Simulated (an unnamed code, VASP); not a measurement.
# NiPSe3: VASP beside the unnamed code, part 2 of 2

Aim: how closely do two programs agree when they are given the same cell, functional and k mesh? The cell is taken from a series of runs on this material, whose earlier steps may have relaxed, scaled, displaced or heated it; both programs get it as it stands.

VASP 6.6.1 and the unnamed code.

So far: Set-up; VASP: single point, PBEsol, DFT+U, spin-orbit coupling.

## (3) the unnamed code: single point, PBEsol, DFT+U, spin-orbit coupling

Level of this step: the unnamed code beside VASP: Kohn-Sham DFT, plane waves, PBEsol, DFT+U, spin-orbit coupling (unnamed code).

The unnamed code runs on its PAW fully relativistic soft_1 files.

The same cell, functional, mesh and smearing now go to the unnamed code.

File input.yaml:

```yaml
crystal:
  lattice:
    - [3.080181, -5.338396, 0.0]
    - [3.080181, 5.338396, 0.0]
    - [-2.047523, 0.0, 6.623039]
  atoms:
    - { symbol: Ni, position: [0.333351, 0.666649, 0.0], spin: 1.3, spin_axis: [0.955386, 0.0, 0.295359] }
    - { symbol: Ni, position: [0.666649, 0.333351, 0.0], spin: 1.3, spin_axis: [-0.955386, 0.0, -0.295359] }
    - { symbol: P, position: [0.943587, 0.943587, 0.830796] }
    - { symbol: P, position: [0.056413, 0.056413, 0.169204] }
    - { symbol: Se, position: [0.28155, 0.28155, 0.768851] }
    - { symbol: Se, position: [0.71845, 0.71845, 0.231149] }
    - { symbol: Se, position: [0.922756, 0.564454, 0.768952] }
    - { symbol: Se, position: [0.564454, 0.922756, 0.768952] }
    - { symbol: Se, position: [0.077244, 0.435546, 0.231048] }
    - { symbol: Se, position: [0.435546, 0.077244, 0.231048] }
kpoints:
  mp_grid: { grid: [5, 5, 4] }
hamiltonian:
  xc: pbesol
  hubbard:
    projectors: ortho-atomic
    sites: [{ species: Ni, l: d, u_eff: 6.0 }]
  pseudopotentials: { kind: paw_fr, paw: { folder: soft_1 }, xc_functional: pbe }
scf:
  occupations: { method: fermi_dirac, width: 0.05 }
  max_iter: 120
  convergence: { dr2_threshold: 1.0e-08 }
basis:
  ecutwfc: 420.0
magnetization:
  noncollinear: true
  spin_orbit: true
output:
  hubbard: { sites: [{ species: Ni, l: d }] }
```

Launch:

```bash
dft run input.yaml --threads 2 --pin off --max-ram 4096MiB --backend cpu --events-out ev --progress --plain --runs-dir out
```

Numbers of over 12 decimals in the logs are rounded to 6 here.

The program printed:

```text
Engine: dft, x86_64-unknown-linux-gnu
Pseudopotentials: kind: paw_fr
Pseudopotential: Ni, paw, valence charge 18, recommended cutoff 420 eV (normal), soft_1/Ni.paw
Pseudopotential: P, paw, valence charge 5, recommended cutoff 420 eV (normal), soft_1/P.paw
Pseudopotential: Se, paw, valence charge 16, recommended cutoff 420 eV (normal), soft_1/Se.paw
Functional definition: PBEsol
  exchange = pbesol_x
  correlation = pbesol_c
Crystal: 10 atoms, lattice volume = 217.808 Å³
Basis set: ecut = 420 eV, 4271 PW (Γ)
Bands: 172, of which v1, the nominal top of the filled ones, is band 142 counted from 1 (141 counted from 0)
Symmetry: 2 space group operations + 2 with time reversal
Magnetic group: BNS 12.60 (UNI 67), of the structure as read, at distance tolerance 6.0e-5 Å
k-points: 60 of 100
Projection manifold: j_resolved (fully-relativistic pseudo-atomic orbitals)
Non-local potential: Ni, projectors of the file, resolved by j, l = 0: 3, l = 1: 4, l = 2: 6, l = 3: 2
Non-local potential: P, projectors of the file, resolved by j, l = 0: 2, l = 1: 4, l = 2: 2
Non-local potential: Se, projectors of the file, resolved by j, l = 0: 2, l = 1: 4, l = 2: 6, l = 3: 2
PAW form: soft (Blöchl's): semilocal exchange-correlation on the pseudo side does not see the compensation charge
PAW frozen core: Ni, regenerated for the run's functional, and the local potential with it (the file was generated under x = pbe(κ = 0.804, μ = 0.219515), c = pbe(β = 0.066725))
PAW frozen core: P, regenerated for the run's functional, and the local potential with it (the file was generated under x = pbe(κ = 0.804, μ = 0.219515), c = pbe(β = 0.066725))
PAW frozen core: Se, regenerated for the run's functional, and the local potential with it (the file was generated under x = pbe(κ = 0.804, μ = 0.219515), c = pbe(β = 0.066725))
PAW one-centre angular grid: Ni, 590 points (default); XC on 64 Gauss nodes
PAW one-centre angular grid: P, 110 points (default); XC on 64 Gauss nodes
PAW one-centre angular grid: Se, 590 points (default); XC on 64 Gauss nodes
Initial density: superposition of atomic densities (chi_scale 0.1, normalization cell, long waves kept (reshape's long-wave potential 0.11 eV rms))
Starting moments: Σ|m| = 2.6 μB on 2 of 10 sites
Initial wavefunctions: pseudopotential atomic-orbital guess
Functional: x = pbesol(κ = 0.804, μ = 0.123457), c = pbesol(β = 0.046)
SCF iter   1: F=—  HF=-45648.674214 eV  |F-HF|=—  |Δ(HF+E_count)|=         —  Δρ=1.99e-1  dr2=9.52e1  dr2_m=5.70e0  ethr=3.10e-3  |M|=6.95e-17 ∫|m|=4.07e-1 μB  |m|>n=0.0e0 m-floor=0.0e0 τ_xc=2.5e-15 mc-row=0.0e0  β_m=0.30  ⟨swp⟩=7.8  Hψ=43930  notcnv=0  defer=898
preconditioner: auto → Kerker (q_TF=auto, 2.541 Å⁻¹)  [metal: Δε(μ)=0.006 eV  Ē_g=10.873 eV  σ=0.050 eV  W_gap=0.03  n_scr=66 (ndim 8)  ℏωp=20.4 eV  f_vac=0.099  D(μ)=9.75/eV (n_scr^D=86)]
spin=Noncollinear: Kerker preconditioning applied to the charge; magnetization (m_x, m_y, m_z) channels mix plain (no charge-response kernel on spin).
SCF iter   2: F=—  HF=-45636.742725 eV  |F-HF|=—  |Δ(HF+E_count)|=    1.19e1  Δρ=4.91e-2  dr2=1.66e1  dr2_m=9.28e-1  ethr=3.10e-3  |M|=3.38e-17 ∫|m|=1.35e0 μB  |m|>n=0.0e0 m-floor=0.0e0 τ_xc=3.2e-5 mc-row=0.0e0  β_m=0.30  ⟨swp⟩=4.2  Hψ=24399  notcnv=0  defer=1314
SCF iter   3: F=—  HF=-45634.448374 eV  |F-HF|=—  |Δ(HF+E_count)|=    2.29e0  Δρ=3.44e-2  dr2=6.69e0  dr2_m=1.74e-1  ethr=3.10e-3  |M|=7.60e-17 ∫|m|=1.70e0 μB  |m|>n=0.0e0 m-floor=0.0e0 τ_xc=1.3e-4 mc-row=0.0e0  β_m=0.30  ⟨swp⟩=2.0  Hψ=11110  notcnv=0  defer=1320
SCF iter   4: F=—  HF=-45633.278434 eV  |F-HF|=—  |Δ(HF+E_count)|=    1.17e0  Δρ=2.74e-2  dr2=1.38e0  dr2_m=3.09e-1  ethr=3.10e-3  |M|=1.92e-16 ∫|m|=2.41e0 μB  |m|>n=0.0e0 m-floor=0.0e0 τ_xc=2.7e-4 mc-row=0.0e0  β_m=1.00  ⟨swp⟩=3.1  Hψ=18694  notcnv=0  defer=1302
SCF iter   5: F=—  HF=-45633.578029 eV  |F-HF|=—  |Δ(HF+E_count)|=   3.00e-1  Δρ=1.75e-2  dr2=6.63e-1  dr2_m=5.14e-2  ethr=9.71e-4  |M|=1.07e-16 ∫|m|=2.71e0 μB  |m|>n=0.0e0 m-floor=0.0e0 τ_xc=3.8e-3 mc-row=0.0e0  β_m=1.00  ⟨swp⟩=3.0  Hψ=11238  notcnv=0  defer=1192
SCF iter   6: F=—  HF=-45633.695061 eV  |F-HF|=—  |Δ(HF+E_count)|=   1.17e-1  Δρ=3.81e-2  dr2=2.58e0  dr2_m=1.06e-1  ethr=4.67e-4  |M|=1.95e-16 ∫|m|=2.52e0 μB  |m|>n=0.0e0 m-floor=0.0e0 τ_xc=4.7e-3 mc-row=0.0e0  β_m=0.30  ⟨swp⟩=3.3  Hψ=19174  notcnv=0  defer=1148
SCF iter   7: F=—  HF=-45633.725427 eV  |F-HF|=—  |Δ(HF+E_count)|=   3.04e-2  Δρ=1.14e-2  dr2=7.32e-2  dr2_m=7.12e-2  ethr=4.67e-4  |M|=2.53e-16 ∫|m|=2.88e0 μB  |m|>n=0.0e0 m-floor=0.0e0 τ_xc=3.4e-3 mc-row=0.0e0  β_m=1.00  ⟨swp⟩=3.0  Hψ=13972  notcnv=0  defer=1216
[...]
E sigma→0 (E₀):  -45634.388275 eV
Entropy (-TS):   -0.000006 eV (-0.001 meV/atom)
Fermi energy:    8.326427 eV
--- Per-component energies (eV) ---
  E_band       = -3298.023740
  E_kinetic    = 1474.904476
  E_local      = -27484.324107  (includes V_loc(G=0)·N_el)
  E_nonlocal   = -2270.680049
  E_hartree    = 14166.628527
  E_xc         = -872.264230
  E_vxc        = -949.754677  (∫ρ·V_xc dr)
  E_hubbard    = 3.402602  (on-site DFT+U / exact-exchange correction)
  E_vhub       = -45.183393  (the Hubbard potential's part of the band-sum identity)
  E_paw        = -16857.592223  (= ΣΔE_a)
  E_vpaw       = -2356.237621  (= ΣTr[D̂ρ^β])
  E_aug_tail   = -0.000479  (compensation charges beyond the density's cutoff)
  E_ewald      = -13801.024490
  E_core_change = 6.561700  (= ΣΔE_core)
  E_smearing   = -0.000006  (= −TS)
  E_closure    = 0.000000  (closes the sum)
  Σ components = -45634.388278   (vs F -45634.388278, Δ=0.00e0)
--- Hubbard shell moments (per corrected site; Tr N, ν in electrons; μ in μ_B) ---
  shell 0: Tr N=8.6648  μ_S=(+1.1719, -0.0000, +0.3619)  μ_L=(+0.1069, +0.0000, +0.0350)  μ=(+1.2788, +0.0000, +0.3969)  ν=0.0539 along (+0.956, +0.000, +0.295)
  shell 1: Tr N=8.6648  μ_S=(-1.1719, -0.0000, -0.3619)  μ_L=(-0.1069, +0.0000, -0.0350)  μ=(-1.2788, +0.0000, -0.3969)  ν=0.0539 along (-0.956, -0.000, -0.295)
--- Band table (eV; the first three rows and the last of 60) ---
  k-point 0: bands = [... 138 lower, 7.4950, 7.4950, 7.6248, 7.6248, 9.1746, 9.1746, 9.3299, 9.3299, ... 26 higher]
  k-point 1: bands = [... 138 lower, 7.5446, 7.5446, 7.6218, 7.6218, 9.2863, 9.2863, 9.3823, 9.3823, ... 26 higher]
  k-point 2: bands = [... 138 lower, 7.4962, 7.4962, 7.6529, 7.6529, 9.3395, 9.3395, 9.3940, 9.3940, ... 26 higher]
  k-point 59: bands = [... 138 lower, 7.1947, 7.1947, 7.7717, 7.7717, 9.0553, 9.0553, 9.2797, 9.2797, ... 26 higher]
Occupation matrices written to <dir>
--- Occupation matrices: 2 shells (run DFT+U table (ortho-atomic); ε = 2.06e-3) ---
  Ni0 d_3D: site group C2 (2)
  Ni0 d_3D spinor Tr n = 8.6648  λ = 0.371 0.391 0.983 0.983 0.988 0.988 0.989 0.990 0.990 0.993  [yz 0.69 (Eg 1.00) E1/2(1.00) | xz 0.69 (Eg 1.00) E1/2(1.00) | 2× xy 0.34 (T2g 1.00) E1/2(1.00) | 5× x2-y2 0.20 (T2g 0.60) E1/2(1.00) | z2 1.00 (T2g 1.00) E1/2(1.00)]
  Ni1 d_3D: site group C2 (2)
  Ni1 d_3D spinor Tr n = 8.6648  λ = 0.371 0.391 0.983 0.983 0.988 0.988 0.989 0.990 0.990 0.993  [yz 0.69 (Eg 1.00) E1/2(1.00) | xz 0.69 (Eg 1.00) E1/2(1.00) | 2× xy 0.34 (T2g 1.00) E1/2(1.00) | 5× x2-y2 0.20 (T2g 0.60) E1/2(1.00) | z2 1.00 (T2g 1.00) E1/2(1.00)]
  Tr n, λ and their labels are of the run-group-symmetrised matrices; stabiliser: 4 of 8 elements of G0×{1,Θ} (closed), max defect 1.3e-15 at τ = 4.4e-4
```

Wall time 11 min (2 threads of Intel Xeon Platinum 8559C (Emerald Rapids), shared host); peak memory 3.9 GiB.

## (4) Comparison

Known differences besides the potentials themselves: U acts on the PAW sphere in VASP and on atomic orbitals in the unnamed code, so only states and trends compare; spin-orbit coupling enters by fully relativistic files in the unnamed code and inside the spheres in VASP; the data sets hold 142 valence electrons in the unnamed code (on its PAW fully relativistic soft_1 files) and 66 in VASP; the cutoff is 420 eV in the unnamed code and 520 eV in VASP; the unnamed code makes its cores anew for this functional, VASP keeps those of its PBE data sets. Total energies have different zeros and are not compared.

The two programs side by side:

| quantity | unnamed code | VASP | difference |
| --- | --- | --- | --- |
| gap on the k mesh (eV) | 1.091 | 0.000 | +1.091 |

The run of VASP shows no gap on this mesh, while the other program finds a gap of 1.09 eV: the two runs may hold unlike electronic states. A gap on the mesh is an upper bound, since the band edges may lie between its points.

## (5) What came out

| Item | Value |
| --- | --- |
| difference in gap on the k mesh (single point, PBEsol, DFT+U, spin-orbit coupling) | 1.1 eV |

The difference in gap on the k mesh is 1.1 eV (single point, PBEsol, DFT+U, spin-orbit coupling). The data sets hold unlike numbers of valence electrons (142 in the unnamed code and 66 in VASP), so part of the differences may come from the potentials. What causes the difference of the single point, PBEsol, DFT+U, spin-orbit coupling pair stays open here. How closely two codes agree says nothing of how well the functional describes the real material.

[Lines on the potential files, build, host, timing and source positions are cut from VASP's logs without a mark.]

[Logs are printed without paths, hosts, clocks, repeated set-up lines and the standing remarks that a program may print on its own settings, such as how far it seeks lower states.]

[Hosts, paths, dates, database ids (printed as entryN), source tags and the programs' standing remarks are cut or masked in the printed files.]

[VASP runs that did not converge can be left out without a line of their own.]
